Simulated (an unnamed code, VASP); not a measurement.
# YHO2: VASP beside the unnamed code, part 2 of 2

One calculation is typed for both programs; each brings its own data sets. How far apart do they land? The cell is taken from a series of runs on this material, whose earlier steps may have relaxed, scaled, displaced or heated it; both programs get it as it stands.

VASP 6.6.1 and the unnamed code.

So far: The starting structure; the unnamed code: G0W0 gap, LDA.

## (3) VASP: G0W0 gap, LDA

Level of this step: G0W0 on LDA; plane waves and PAW (Y_sv_GW, H_GW, O_GW) (VASP).

The same cell, functional (in two slightly different forms) and mesh now go to VASP, with its own data sets.

Lines of VASP's logs that name or quote its potential files are left out.

The run reads the wave functions of an earlier VASP run, which isn't shown here.

INCAR reads:

```
SYSTEM = YHO2
PREC = Accurate
ENCUT = 440
ISMEAR = 0
SIGMA = 0.01
LREAL = .FALSE.
GGA = CA
NBANDS = 232
LASPH = .TRUE.
ALGO = EVGW0
NELMGW = 1
ENCUTGW = 60
NOMEGA = 64
PRECFOCK = Fast
NBANDSGW = 56
LWAVE = .FALSE.
LCHARG = .FALSE.
```

POSCAR reads:

```
YHO2
1.0
    4.3011490662      0.0000000000      0.0000000000
    0.0000000000      7.2669155800      0.0000000000
   -1.9421684083      0.0000000000      5.6361514865
Y H O
4 4 8
Direct
    0.3320154673      0.3750000000      0.6882440528
    0.6679845327      0.1250000000      0.3117559472
    0.3320154673      0.8750000000      0.6882440528
    0.6679845327      0.6250000000      0.3117559472
    0.0202808932      0.1250000000      0.9235680256
    0.9797191068      0.3750000000      0.0764319744
    0.0202808932      0.6250000000      0.9235680256
    0.9797191068      0.8750000000      0.0764319744
    0.2346033773      0.1250000000      0.4507526126
    0.7653966227      0.3750000000      0.5492473874
    0.2533927695      0.1250000000      0.9383966166
    0.7466072305      0.3750000000      0.0616033834
    0.2346033773      0.6250000000      0.4507526126
    0.7653966227      0.8750000000      0.5492473874
    0.2533927695      0.6250000000      0.9383966166
    0.7466072305      0.8750000000      0.0616033834
```

KPOINTS reads:

```
Automatic mesh
0
Gamma
4 2 2
0 0 0
```

Potentials, in the order of the species: Y_sv_GW, H_GW and O_GW (LDA family, release 64).

Launch:

```sh
$ export OMP_NUM_THREADS=3
$ mpirun -np 1 vasp_std
```

Numbers of over 12 decimals in the logs are rounded to 6 here.

The log of the run:

```text
[banner, memory and clock lines left out]
running    1 mpi-ranks, on    1 nodes
 distrk:  each k-point on    1 cores,    1 groups
 distr:  one band on    1 cores,    1 groups
 Offloading initialized ...    1 GPUs detected
 POSCAR found type information on POSCAR Y H O
 POSCAR found :  3 types and      16 ions
|                                                                             |
|           W    W    AA    RRRRR   N    N  II  N    N   GGGG   !!!           |
|           W    W   A  A   R    R  NN   N  II  NN   N  G    G  !!!           |
|           W    W  A    A  R    R  N N  N  II  N N  N  G       !!!           |
|           W WW W  AAAAAA  RRRRR   N  N N  II  N  N N  G  GGG   !            |
|           WW  WW  A    A  R   R   N   NN  II  N   NN  G    G                |
|           W    W  A    A  R    R  N    N  II  N    N   GGGG   !!!           |
|                                                                             |
|     The default for ENCUTGWSOFT is different in this version of VASP.       |
|     please manually set ENCUTGWSOFT =60 in the INCAR file.                  |
|                                                                             |

 LDA part: xc-table for (Slater(with rela. corr.)+CA(PZ))
 , standard interpolation
 found WAVECAR, reading the header
 POSCAR, INCAR and KPOINTS ok, starting setup
 FFT: planning ... GRIDC
 FFT: planning ... GRID_SOFT
 FFT: planning ... GRID
 reading WAVECAR
 the WAVECAR file was read successfully
 initial charge from wavefunction

 The Fermi energy was updated, please check that it is located mid-gap
 values below the HOMO (VB) or above the LUMO (CB) will cause erroneous energies
 E-fermi :   5.6469

 calculate exact exchange contribution
 the WAVEDER file was read successfully
energies w=
    0.000    0.000    1.020    0.000    2.039    0.000    3.052    0.000
    4.059    0.000    5.058    0.000    6.047    0.000    7.024    0.000
    7.990    0.000    8.942    0.000    9.882    0.000   10.808    0.000
   11.722    0.000   12.624    0.000   13.515    0.000   14.394    0.000
   15.265    0.000   16.128    0.000   16.984    0.000   17.836    0.000
   18.683    0.000   19.529    0.000   20.375    0.000   21.224    0.000
   22.076    0.000   22.934    0.000   23.802    0.000   24.680    0.000
   25.571    0.000   26.479    0.000   27.406    0.000   28.356    0.000
   29.333    0.000   30.339    0.000   31.381    0.000   32.462    0.000
   33.589    0.000   34.767    0.000   36.004    0.000   37.308    0.000
   38.688    0.000   40.156    0.000   41.725    0.000   43.408    0.000
   45.224    0.000   47.195    0.000   49.346    0.000   51.708    0.000
   54.319    0.000   57.226    0.000   60.490    0.000   64.185    0.000
   68.409    0.000   73.290    0.000   78.999    0.000   85.771    0.000
   93.935    0.000  103.970    0.000  116.598    0.000  132.961    0.000
  154.984    0.000  186.167    0.000  233.641    0.000  314.495    0.000
 responsefunction array rank=     196
 LDA part: xc-table for (Slater(with rela. corr.)+CA(PZ))
 , standard interpolation

 allocating  64 responsefunctions rank=   196
 shmem allocating  64 responsefunctions rank=   196
 response function shared by NCSHMEM nodes    1
 Doing            64  frequencies on each core in blocks of            64
NQ=   1    0.0000    0.0000    0.0000,
|.........|.........|.........|.........|.........|.........|.........|.........
 performed        594000 updates of chi_q(r,r)
 total number of BLAS operations        155.79 Gflops
NQ=   2    0.2500    0.0000    0.0000,
|.........|.........|.........|.........|.........|.........|.........|.........
 performed       1292000 updates of chi_q(r,r)
 total number of BLAS operations        351.16 Gflops
NQ=   3    0.5000    0.0000    0.0000,
|.........|.........|.........|.........|.........|.........|.........|.........
 performed       1886000 updates of chi_q(r,r)
 total number of BLAS operations        519.24 Gflops
NQ=   4    0.0000    0.5000    0.0000,
|.........|.........|.........|.........|.........|.........|.........|.........
 performed       2480000 updates of chi_q(r,r)
 total number of BLAS operations        690.91 Gflops
NQ=   5    0.2500    0.5000    0.0000,
|.........|.........|.........|.........|.........|.........|.........|.........
 performed       3178000 updates of chi_q(r,r)
 total number of BLAS operations        880.06 Gflops
NQ=   6    0.5000    0.5000    0.0000,
|.........|.........|.........|.........|.........|.........|.........|.........
 performed       3772000 updates of chi_q(r,r)
 total number of BLAS operations       1048.14 Gflops
NQ=   7    0.0000    0.0000    0.5000,
|.........|.........|.........|.........|.........|.........|.........|.........
 performed       4366000 updates of chi_q(r,r)
 total number of BLAS operations       1230.83 Gflops
NQ=   8    0.2500    0.0000    0.5000,
|.........|.........|.........|.........|.........|.........|.........|.........
 performed       5064000 updates of chi_q(r,r)
 total number of BLAS operations       1430.40 Gflops
NQ=   9    0.5000    0.0000    0.5000,
|.........|.........|.........|.........|.........|.........|.........|.........
 performed       5658000 updates of chi_q(r,r)
 total number of BLAS operations       1591.40 Gflops
NQ=  10    0.0000    0.5000    0.5000,
|.........|.........|.........|.........|.........|.........|.........|.........
 performed       6252000 updates of chi_q(r,r)
 total number of BLAS operations       1752.40 Gflops
NQ=  11    0.2500    0.5000    0.5000,
|.........|.........|.........|.........|.........|.........|.........|.........
 performed       6950000 updates of chi_q(r,r)
 total number of BLAS operations       1937.46 Gflops
NQ=  12    0.5000    0.5000    0.5000,
|.........|.........|.........|.........|.........|.........|.........|.........
 performed       7544000 updates of chi_q(r,r)
 total number of BLAS operations       2105.54 Gflops
 resolving degeneracies of screened two electron integrals

 calculate QP shifts <psi_nk| G(iteration)W_0 |psi_nk>: iteration 1
 entering main loop
```

From OUTCAR (step 3):

```text
ion  position               nearest neighbor table
   1  0.332  0.375  0.688-   9 2.26  13 2.26  10 2.27  10 2.30
   2  0.668  0.125  0.312-  10 2.26  14 2.26   9 2.27   9 2.30
   3  0.332  0.875  0.688-   9 2.26  13 2.26  14 2.27  14 2.30
   4  0.668  0.625  0.312-  10 2.26  14 2.26  13 2.27  13 2.30
   5  0.020  0.125  0.924-  11 0.98
   6  0.980  0.375  0.076-  12 0.98
   7  0.020  0.625  0.924-  15 0.98
   8  0.980  0.875  0.076-  16 0.98
   9  0.235  0.125  0.451-   1 2.26   3 2.26   2 2.27   2 2.30
  10  0.765  0.375  0.549-   2 2.26   4 2.26   1 2.27   1 2.30
  11  0.253  0.125  0.938-   5 0.98
  12  0.747  0.375  0.062-   6 0.98
  13  0.235  0.625  0.451-   1 2.26   3 2.26   4 2.27   4 2.30
  14  0.765  0.875  0.549-   2 2.26   4 2.26   3 2.27   3 2.30
  15  0.253  0.625  0.938-   7 0.98
  16  0.747  0.875  0.062-   8 0.98

  LATTYP: Found a simple monoclinic cell.
 ALAT       =     4.3011490662
 B/A-ratio  =     1.6895288836
 C/A-ratio  =     1.3860003882
 COS(beta)  =    -0.3257909675

 Subroutine GETGRP returns: Found  4 space group operations
 (whereof  2 operations were pure point group operations)

The static configuration has the point symmetry S_2 .
 The point group associated with its full space group is C_2h.

 Found     12 irreducible k-points:

   k-points           NKPTS =     12   k-points in BZ     NKDIM =     16   number of bands    NBANDS=    232

   dimension x,y,z NGX =    30 NGY =   50 NGZ =   42
   dimension x,y,z NGXF=    60 NGYF=  100 NGZF=   84

   ENCUT  =  440.0 eV  32.34 Ry    5.69 a.u.   7.36 12.43 10.20*2*pi/ulx,y,z

   NELECT =      96.0000    total number of electrons

  energy-cutoff  :      440.00
  volume of cell :      176.16
      direct lattice vectors                 reciprocal lattice vectors
     4.301149066  0.000000000  0.000000000     0.232496011 -0.000000000  0.080116088
     0.000000000  7.266915580  0.000000000     0.000000000  0.137609965 -0.000000000
    -1.942168408  0.000000000  5.636151487     0.000000000  0.000000000  0.177426033

 k-points in reciprocal lattice and weights: Automatic mesh
   0.00000000  0.00000000  0.00000000       0.063
   0.25000000  0.00000000  0.00000000       0.125
   0.50000000  0.00000000  0.00000000       0.063
   0.00000000  0.50000000  0.00000000       0.063
   0.25000000  0.50000000  0.00000000       0.125
   0.50000000  0.50000000  0.00000000       0.063
   0.00000000  0.00000000  0.50000000       0.063
   0.25000000  0.00000000  0.50000000       0.125
   0.50000000  0.00000000  0.50000000       0.063
   0.00000000  0.50000000  0.50000000       0.063
   0.25000000  0.50000000  0.50000000       0.125
   0.50000000  0.50000000  0.50000000       0.063

 E-fermi :   5.6469

 QP shifts <psi_nk| G(iteration)W_0 |psi_nk>: iteration 1
 for sc-GW calculations column KS-energies equals QP-energies in previous step
 and V_xc(KS)=  KS-energies - (<T + V_ion + V_H > + <T+V_H+V_ion>^1  + <V_x>^1)
 k-point   1 :       0.0000    0.0000    0.0000
  band No.  KS-energies  QP-energies   sigma(KS)   V_xc(KS)     V^pw_x(r,r')   Z            occupation Imag(sigma)
    ...
     45       3.0969       2.6546     -19.5989     -19.0171     -24.2275       0.7602       2.0000       0.1661
     46       3.0969       2.6546     -19.5989     -19.0171     -24.2275       0.7602       2.0000       0.1661
     47       3.1783       2.7492     -19.8380     -19.2770     -24.3968       0.7649       2.0000       0.1591
     48       3.5903       3.3000     -20.0389     -19.6599     -24.6155       0.7661       2.0000       0.1560
     49       7.6323       8.8072      -9.6713     -11.0794      -6.0558       0.8344       0.0000      -0.1006
     50       8.3083       9.8191     -10.2096     -12.0483      -6.6404       0.8217       0.0000      -0.1059
     51       8.5677      10.1363     -10.6983     -12.6154      -7.1291       0.8182       0.0000      -0.1094
     52       8.5677      10.1363     -10.6983     -12.6154      -7.1291       0.8182       0.0000      -0.1094
    ...

 k-point   2 :       0.2500    0.0000    0.0000
  band No.  KS-energies  QP-energies   sigma(KS)   V_xc(KS)     V^pw_x(r,r')   Z            occupation Imag(sigma)
    ...
     45       3.0550       2.5511     -19.9102     -19.2505     -24.5429       0.7640       2.0000       0.1631
     46       3.1554       2.7392     -19.8252     -19.2788     -24.4829       0.7617       2.0000       0.1647
     47       3.2944       2.9014     -19.7959     -19.2808     -24.4287       0.7629       2.0000       0.1628
     48       3.2944       2.9014     -19.7959     -19.2808     -24.4287       0.7629       2.0000       0.1628
     49       8.3415       9.7951     -10.3742     -12.1392      -6.7898       0.8236       0.0000      -0.1065
     50       8.7390      10.3668     -10.9201     -12.9165      -7.2947       0.8154       0.0000      -0.1116
     51       8.7390      10.3668     -10.9201     -12.9165      -7.2947       0.8154       0.0000      -0.1116
     52       8.7911      10.2674     -10.2178     -12.0160      -6.5408       0.8210       0.0000      -0.1104
    ...

 k-point   3 :       0.5000    0.0000    0.0000
  band No.  KS-energies  QP-energies   sigma(KS)   V_xc(KS)     V^pw_x(r,r')   Z            occupation Imag(sigma)
    ...
     45       2.8754       2.3189     -19.7041     -18.9742     -24.3609       0.7623       2.0000       0.1671
     46       3.0431       2.5979     -19.6515     -19.0652     -24.2835       0.7595       2.0000       0.1665
     47       3.0431       2.5979     -19.6515     -19.0652     -24.2835       0.7595       2.0000       0.1665
     48       3.2335       2.7664     -20.1238     -19.5130     -24.8120       0.7647       2.0000       0.1625
     49       8.7567      10.4218     -11.0485     -13.0904      -7.4317       0.8154       0.0000      -0.1119
     50       9.1293      10.8589     -11.3301     -13.4649      -7.6358       0.8102       0.0000      -0.1183
     51       9.1293      10.8589     -11.3301     -13.4649      -7.6358       0.8102       0.0000      -0.1183
     52       9.1484      10.8821     -10.1455     -12.2603      -6.0660       0.8198       0.0000      -0.1197
    ...

 k-point   4 :       0.0000    0.5000    0.0000
  band No.  KS-energies  QP-energies   sigma(KS)   V_xc(KS)     V^pw_x(r,r')   Z            occupation Imag(sigma)
    ...
     45       2.9700       2.5389     -19.3097     -18.7452     -23.7568       0.7637       2.0000       0.1613
     46       2.9700       2.5389     -19.3097     -18.7452     -23.7568       0.7637       2.0000       0.1613
     47       3.1230       2.7038     -19.7455     -19.1956     -24.3425       0.7623       2.0000       0.1630
     48       3.1230       2.7038     -19.7455     -19.1956     -24.3425       0.7623       2.0000       0.1630
     49       8.1658       9.7336     -10.8483     -12.7625      -7.3957       0.8190       0.0000      -0.1029
     50       8.1658       9.7336     -10.8483     -12.7625      -7.3957       0.8190       0.0000      -0.1029
     51       8.7966      10.1854     -10.9525     -12.6507      -7.5922       0.8177       0.0000      -0.1060
     52       8.7966      10.1854     -10.9525     -12.6507      -7.5922       0.8177       0.0000      -0.1060
    ...

[... 4 further parts left out ...]
```

## (4) Differences

Known differences besides the potentials themselves: the two LDA forms differ slightly; fixed occupations in the unnamed code, narrow Gaussian smearing in VASP; the cutoff is 420 eV in the unnamed code and 440 eV in VASP; VASP's log shows a relativistic correction to its local exchange, the unnamed code's none; the unnamed code integrates over frequency by contour deformation, VASP on a grid of NOMEGA points; the unnamed code's G0W0 levels solve the quasiparticle equation, VASP's are linearised. Total energies have different zeros and are not compared.

Both answers:

```tsv
quantity	unnamed code	VASP	difference
G0W0 gap on the mesh (eV)	5.42	5.44	-0.02
Kohn-Sham gap under it (eV)	3.98	3.97	+0.01
```

## (5) Outcome

```json
{"difference in G0W0 gap on the mesh (G0W0 gap, LDA)": "-0.021 eV"}
```

The difference in G0W0 gap on the mesh is -0.021 eV (G0W0 gap, LDA). Such differences can come from data sets, numerical settings and the points named under the comparisons, not from the functional's error against experiment.

[Lines on the potential files, build, host, timing and source positions are cut from VASP's logs without a mark.]

[Logs are printed without paths, hosts, clocks, repeated set-up lines and the standing remarks that a program may print on its own settings, such as how far it seeks lower states.]

[Hosts, paths, dates, database ids (printed as entryN), source tags and the programs' standing remarks are cut or masked in the printed files.]

[VASP runs that did not converge can be left out without a line of their own.]
